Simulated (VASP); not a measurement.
# Ta2Se (P4/nmm) in VASP: single point with PBEsol+D3(BJ)

Aim: the single point of Ta2Se with PBEsol+D3(BJ).

All numbers are computed with VASP 6.6.1; they aren't measurements. Logs are shortened: lines on timing, memory, paths and dates and some standing lists are left out, and cuts for length are marked.

**1. The cell of the first run**

It takes space group P4/nmm (No. 129, tetragonal). Conventional cell: a = 3.329 Å, b = 3.329 Å, c = 9.317 Å, α = 90.00°, β = 90.00°, γ = 90.00°. Ta (site symmetry 4mm) has 5 Se at 2.62 to 3.38 Å and 9 Ta at 2.87 to 3.33 Å within 3.5 Å. Ta (site symmetry 4mm) has 13 Ta at 2.79 to 3.33 Å and 1 Se at 2.80 Å within 3.7 Å. Se (site symmetry 4mm) has 6 Ta at 2.62 to 3.38 Å and 8 Se at 3.23 to 3.33 Å within 3.5 Å.

**2. Single point, PBEsol+D3(BJ)**

The input, INCAR:

```
  ALGO = Normal
  EDIFF = 1E-6
  ENCUT = 500
  GGA = PS
  GGA_COMPAT = False
  ISIF = 2
  ISMEAR = 0
  IVDW = 12
  LASPH = True
  LCHARG = False
  LREAL = False
  LWAVE = False
  NBANDS = 37
  NELM = 120
  PREC = Accurate
  SIGMA = 0.1
```

The input, KPOINTS:

```
k-points
0
Gamma
  10 10 4
```

The input, POSCAR:

```
Ta2Se
1.0
    3.3289464294      0.0000000000      0.0000000000
    0.0000000000      3.3289464294      0.0000000000
    0.0000000000      0.0000000000      9.3169325995
Ta Se
4 2
Direct
    0.5000000000      0.0000000000      0.7434629627
    0.0000000000      0.5000000000      0.2565370373
    0.5000000000      0.0000000000      0.0804218677
    0.0000000000      0.5000000000      0.9195781323
    0.5000000000      0.0000000000      0.3809631496
    0.0000000000      0.5000000000      0.6190368504
```

Potentials or basis: VASP PAW PBE potentials, release 64 (Ta_pv, Se).

Command:

```sh
$ cat potpaw_PBE.64/Ta_pv/POTCAR potpaw_PBE.64/Se/POTCAR > POTCAR
$ mpirun -np 1 vasp_std > vasp.out
```

OUTCAR:

```text
EDIFF = 1E-6
   ENCUT = 500
   GGA = PS
   ISIF = 2
   ISMEAR = 0
   IVDW = 12
   LASPH = True
   LREAL = False
   NELM = 120
   PREC = Accurate
 IVDW          = 12

 ion  position               nearest neighbor table
   1  0.500  0.000  0.743-   6 2.62   6 2.62   6 2.62   6 2.62   4 2.87   4 2.87   4 2.87   4 2.87
                             3 3.14
   2  0.000  0.500  0.257-   5 2.62   5 2.62   5 2.62   5 2.62   3 2.87   3 2.87   3 2.87   3 2.87
                             4 3.14
   3  0.500  0.000  0.080-   4 2.79   4 2.79   4 2.79   4 2.79   5 2.80   2 2.87   2 2.87   2 2.87
                             2 2.87   1 3.14
   4  0.000  0.500  0.920-   3 2.79   3 2.79   3 2.79   3 2.79   6 2.80   1 2.87   1 2.87   1 2.87
                             1 2.87   2 3.14
   5  0.500  0.000  0.381-   2 2.62   2 2.62   2 2.62   2 2.62   3 2.80
   6  0.000  0.500  0.619-   1 2.62   1 2.62   1 2.62   1 2.62   4 2.80

  LATTYP: Found a simple tetragonal cell.
 ALAT       =     3.3289464294
 C/A-ratio  =     2.7987631514

  Lattice vectors:

 A1 = (   3.3289464294,   0.0000000000,   0.0000000000)
 A2 = (   0.0000000000,   3.3289464294,   0.0000000000)
 A3 = (   0.0000000000,   0.0000000000,   9.3169325995)

Analysis of symmetry for initial positions (statically):
=====================================================================
 Subroutine PRICEL returns:
 Original cell was already a primitive cell.

 Routine SETGRP: Setting up the symmetry group for a
 simple tetragonal supercell.

 Subroutine GETGRP returns: Found 16 space group operations
 (whereof  8 operations were pure point group operations)
 out of a pool of 16 trial point group operations.

The static configuration has the point symmetry D_2d.
 The point group associated with its full space group is D_4h.

Analysis of symmetry for dynamics (positions and initial velocities):
=====================================================================
 Subroutine PRICEL returns:
 Original cell was already a primitive cell.

 Routine SETGRP: Setting up the symmetry group for a
 simple tetragonal supercell.

 Subroutine GETGRP returns: Found 16 space group operations
 (whereof  8 operations were pure point group operations)
 out of a pool of 16 trial point group operations.

The dynamic configuration has the point symmetry D_2d.
 The point group associated with its full space group is D_4h.

 Subroutine INISYM returns: Found 16 space group operations
 (whereof  8 operations are pure point group operations),
 and found     1 'primitive' translations

----------------------------------------------------------------------------------------

                                     Primitive cell

  volume of cell :     103.2492

  direct lattice vectors                    reciprocal lattice vectors
     3.328946429  0.000000000  0.000000000     0.300395342  0.000000000  0.000000000
     0.000000000  3.328946429  0.000000000     0.000000000  0.300395342  0.000000000
     0.000000000  0.000000000  9.316932599     0.000000000  0.000000000  0.107331462

  length of vectors
     3.328946429  3.328946429  9.316932599     0.300395342  0.300395342  0.107331462

  position of ions in fractional coordinates (direct lattice)
     0.500000000  0.000000000  0.743462963
     0.000000000  0.500000000  0.256537037
     0.500000000  0.000000000  0.080421868
     0.000000000  0.500000000  0.919578132
     0.500000000  0.000000000  0.380963150
     0.000000000  0.500000000  0.619036850

  ion indices of the primitive-cell ions
   primitive index   ion index
                 1           1
                 2           2
                 3           3
                 4           4
                 5           5
                 6           6

----------------------------------------------------------------------------------------

 KPOINTS: k-points

Automatic generation of k-mesh.
 Grid dimensions read from file:
 generate k-points for:   10   10    4

 Generating k-lattice:

  Cartesian coordinates                     Fractional coordinates (reciprocal lattice)
     0.030039534  0.000000000  0.000000000     0.100000000  0.000000000  0.000000000
     0.000000000  0.030039534  0.000000000     0.000000000  0.100000000  0.000000000
     0.000000000  0.000000000  0.026832866     0.000000000  0.000000000  0.250000000

  Length of vectors
     0.030039534  0.030039534  0.026832866

  Shift w.r.t. Gamma in fractional coordinates (k-lattice)
     0.000000000  0.000000000  0.000000000

 Subroutine IBZKPT returns following result:
 ===========================================

 Found     63 irreducible k-points:

 Following reciprocal coordinates:
            Coordinates               Weight
  0.000000  0.000000  0.000000      1.000000
  0.100000  0.000000  0.000000      4.000000
  0.200000  0.000000  0.000000      4.000000
  0.300000  0.000000  0.000000      4.000000
  0.400000  0.000000  0.000000      4.000000
  0.500000  0.000000  0.000000      2.000000
[... 16 lines left out ...]
  0.100000  0.000000  0.250000      8.000000
  0.200000  0.000000  0.250000      8.000000
 [... further k-points ...]
   k-points           NKPTS =     63   k-points in BZ     NKDIM =     63   number of bands    NBANDS=     37
   number of dos      NEDOS =    301   number of ions     NIONS =      6
   total plane-waves  NPLWV =  40320
   dimension x,y,z NGX =    24 NGY =   24 NGZ =   70
   dimension x,y,z NGXF=    48 NGYF=   48 NGZF=  140
   ions per type =               4   2
   NGX,Y,Z   is equivalent  to a cutoff of  11.99, 11.99, 12.49 a.u.
   NGXF,Y,Z  is equivalent  to a cutoff of  23.97, 23.97, 24.98 a.u.
 SYSTEM =  unknown system
   PREC   = accura    normal or accurate (medium, high low for compatibility)
   ISTART =      0    job   : 0-new  1-cont  2-samecut
   ICHARG =      2    charge: 1-file 2-atom 10-const
   ISPIN  =      1    spin polarized calculation?
   LNONCOLLINEAR =      F non collinear calculations
   LSORBIT =      F    spin-orbit coupling
   LASPH  =      T    aspherical Exc in radial PAW
   ENCUT  =  500.0 eV  36.75 Ry    6.06 a.u.   6.07  6.07 16.99*2*pi/ulx,y,z
   NELM   =    120;   NELMIN=  2; NELMDL= -5     # of ELM steps
   EDIFF  = 0.1E-05   stopping-criterion for ELM
   LREAL  =      F    real-space projection
   EDIFFG = 0.1E-04   stopping-criterion for IOM
   NSW    =      0    number of steps for IOM
   IBRION =     -1    ionic relax: 0-MD 1-quasi-New 2-CG
   NFREE  =      0    steps in history (QN), initial steepest desc. (CG)
   ISIF   =      2    stress and relaxation
   ISYM   =      2    0-nonsym 1-usesym 2-fastsym
   POTIM  = 0.5000    time-step for ionic-motion
   TEBEG  =    0.0;   TEEND  =   0.0 temperature during run
   PSTRESS=    0.0 pullay stress
   NELECT =      56.0000    total number of electrons
   NUPDOWN=      -1.0000    fix difference up-down
   EMIN   =  10.00;   EMAX   =-10.00  energy-range for DOS
   EFERMI =   0.00;   METHOD = LEGACY
   ISMEAR =     0;   SIGMA  =   0.10  broadening in eV -4-tet -1-fermi 0-gaus
   EFERMI_NEDOS =   21; number of points for ismear=-14 and -15
   IALGO  =     38    algorithm
   IMIX   =      4    mixing-type and parameters
     AMIX     =   0.40;   BMIX     =  1.00
     AMIX_MAG =   1.60;   BMIX_MAG =  1.00
  volume/ion in A,a.u.               =      17.21       116.13
  Fermi-wavevector in a.u.,A,eV,Ry     =   1.335084  2.522943 24.251702  1.782450
  Thomas-Fermi vector in A             =   2.463816
   LORBIT       =      0    0 simple, 1 ext, 2 COOP (PROOUT), +10 PAW based schemes
   GGA     = PS    functional components
   LHFCALC =     F    Hartree Fock is set to
   AEXX    =    0.0000 exact exchange contribution
   IVDW    =    12    specifies the selected vdW correction
   LEPSILON=     F    determine dielectric tensor
   LRPA    =     F    only Hartree local field effects (RPA)
 non-spin polarized calculation
 Gauss-broadening in eV      SIGMA  =   0.10
  energy-cutoff  :      500.00
  volume of cell :      103.25
 maximum number of plane-waves:      2656
   NGX = 13   NGY = 13   NGZ = 33

 number of electron      55.9999996 magnetization

 Free energy of the ion-electron system (eV)
  ---------------------------------------------------
  ext. energy  EPLUGINS =         0.00000000
  ---------------------------------------------------
  free energy    TOTEN  =       -60.65499417 eV

  energy without entropy =      -60.64248736  energy(sigma->0) =      -60.64874077

 E-fermi :   7.1579     XC(G=0): -12.4070

 val. band max:        7.1493909147   @ k =   0.3000   0.0000   0.0000
 cond. band min:       7.1618626593   @ k =   0.1000   0.1000   0.2500
 fundamental gap:      0.0124717446
 Fermi energy:         7.1579059706

 k-point     1 :       0.0000    0.0000    0.0000
  band No.  band energies     occupation
      1     -27.7393      2.00000
      2     -27.7393      2.00000
      3     -27.7159      2.00000
      4     -27.7159      2.00000
      5     -27.6536      2.00000
      6     -27.6021      2.00000
[... 29 lines left out ...]
     36       9.7729      0.00000
     37       9.7745      0.00000

 k-point     2 :       0.1000    0.0000    0.0000
  band No.  band energies     occupation
      1     -27.7606      2.00000
      2     -27.7517      2.00000
      3     -27.7321      2.00000
      4     -27.7112      2.00000
      5     -27.6629      2.00000
      6     -27.5999      2.00000
[... 29 lines left out ...]
     36       9.7645      0.00000
     37      10.0152      0.00000

 k-point     3 :       0.2000    0.0000    0.0000
  band No.  band energies     occupation
      1     -27.8355      2.00000
      2     -27.8173      2.00000
      3     -27.7134      2.00000
      4     -27.6988      2.00000
      5     -27.6871      2.00000
      6     -27.5992      2.00000
[... 29 lines left out ...]
     36       9.6457      0.00000
     37      10.2697      0.00000

 k-point     4 :       0.3000    0.0000    0.0000
  band No.  band energies     occupation
      1     -27.9250      2.00000
      2     -27.8939      2.00000
      3     -27.7084      2.00000
      4     -27.6906      2.00000
      5     -27.6830      2.00000
      6     -27.6115      2.00000
[... 29 lines left out ...]
     36      10.4970      0.00000
     37      10.7473      0.00000
[... 683 lines left out ...]
      1     -27.7392      2.00000
      2     -27.7392      2.00000
      3     -27.7160      2.00000
      4     -27.7160      2.00000
      5     -27.6552      2.00000
      6     -27.6005      2.00000
[... 29 lines left out ...]
     36       9.8400      0.00000
     37       9.8401      0.00000

 k-point    23 :       0.1000    0.0000    0.2500
  band No.  band energies     occupation
      1     -27.7605      2.00000
      2     -27.7518      2.00000
      3     -27.7320      2.00000
      4     -27.7113      2.00000
      5     -27.6643      2.00000
      6     -27.5984      2.00000
[... 29 lines left out ...]
     36       9.8090      0.00000
     37      10.0711      0.00000

 k-point    24 :       0.2000    0.0000    0.2500
  band No.  band energies     occupation
      1     -27.8355      2.00000
      2     -27.8173      2.00000
      3     -27.7134      2.00000
      4     -27.6989      2.00000
      5     -27.6882      2.00000
      6     -27.5980      2.00000
[... 29 lines left out ...]
     36      10.1222      0.00000
     37      10.2545      0.00000

 [... further k-points ...]

------------------------ aborting loop because EDIFF is reached ----------------------------------------

 Edisp (eV)   -3.89212

 E8    (eV) :    -2.7804

  FORCE on cell =-STRESS in cart. coord.  units (eV):
  Direction    XX          YY          ZZ          XY          YZ          ZX
  --------------------------------------------------------------------------------------
  -------------------------------------------------------------------------------------
  Total       0.24998     0.24998     0.21178     0.00000     0.00000     0.00000
  in kB       3.87912     3.87912     3.28632     0.00000     0.00000     0.00000
  external pressure =        3.68 kB  Pullay stress =        0.00 kB

 VOLUME and BASIS-vectors are now :
 -----------------------------------------------------------------------------
  energy-cutoff  :      500.00
  volume of cell :      103.25
      direct lattice vectors                 reciprocal lattice vectors
     3.328946429  0.000000000  0.000000000     0.300395342  0.000000000  0.000000000
     0.000000000  3.328946429  0.000000000     0.000000000  0.300395342  0.000000000
     0.000000000  0.000000000  9.316932599     0.000000000  0.000000000  0.107331462

 POSITION                                       TOTAL-FORCE (eV/Angst)
 -----------------------------------------------------------------------------------
      1.66447      0.00000      6.92679        -0.000000      0.000000      0.020548
      0.00000      1.66447      2.39014        -0.000000     -0.000000     -0.020548
      1.66447      0.00000      0.74929         0.000000      0.000000     -0.009680
      0.00000      1.66447      8.56765        -0.000000      0.000000      0.009680
      1.66447      0.00000      3.54941        -0.000000      0.000000      0.041583
      0.00000      1.66447      5.76752        -0.000000      0.000000     -0.041583
 -----------------------------------------------------------------------------------
    total drift:                                0.000000      0.000000     -0.000000

  FREE ENERGIE OF THE ION-ELECTRON SYSTEM (eV)
  ---------------------------------------------------
  free  energy   TOTEN  =       -64.5471124250 eV

  energy  without entropy=      -64.5346056192  energy(sigma->0) =      -64.54085902
```

Run time: 2.3 min. Hardware: 1 thread of Intel Xeon 8481C, shared host; peak memory 0.33 GiB.

Results:

* Free energy: -64.5471 eV
* Pressure: 0.4 GPa
* Largest force: 0.042 eV/Å
* Band gap on the k mesh: zero (bands 28 and 29 overlap by 0.38 eV)
* Dispersion energy per atom: -0.649 eV

Forces on the atoms (eV/Å):
```
Ta   0.000  0.000  0.021
Ta   0.000  0.000 -0.021
Ta   0.000  0.000 -0.010
Ta   0.000  0.000  0.010
Se   0.000  0.000  0.042
Se   0.000  0.000 -0.042
```

Levels at points of the mesh, in eV from the Fermi level:
```csv
k point,band 26,band 27,band 28,band 29,band 30,band 31
"(0.00, 0.00, 0.00)",-0.15,0.14,0.14,0.39,0.39,0.54
"(0.50, 0.00, 0.00)",-1.41,-0.99,-0.99,0.53,0.53,1.08
"(0.50, 0.50, 0.00)",-2.04,-0.29,-0.29,1.44,1.44,2.94
"(0.00, 0.00, 0.50)",-0.15,0.14,0.14,0.21,0.38,0.38
"(0.50, 0.00, 0.50)",-1.55,-0.89,-0.89,0.82,0.82,1.63
"(0.50, 0.50, 0.50)",-2.03,-0.25,-0.25,0.71,0.71,2.95
```

Caveat: the PAW data sets were made with another functional, which shifts forces and pressure a little; spin-orbit coupling is left out, which moves the levels of the heavy elements.
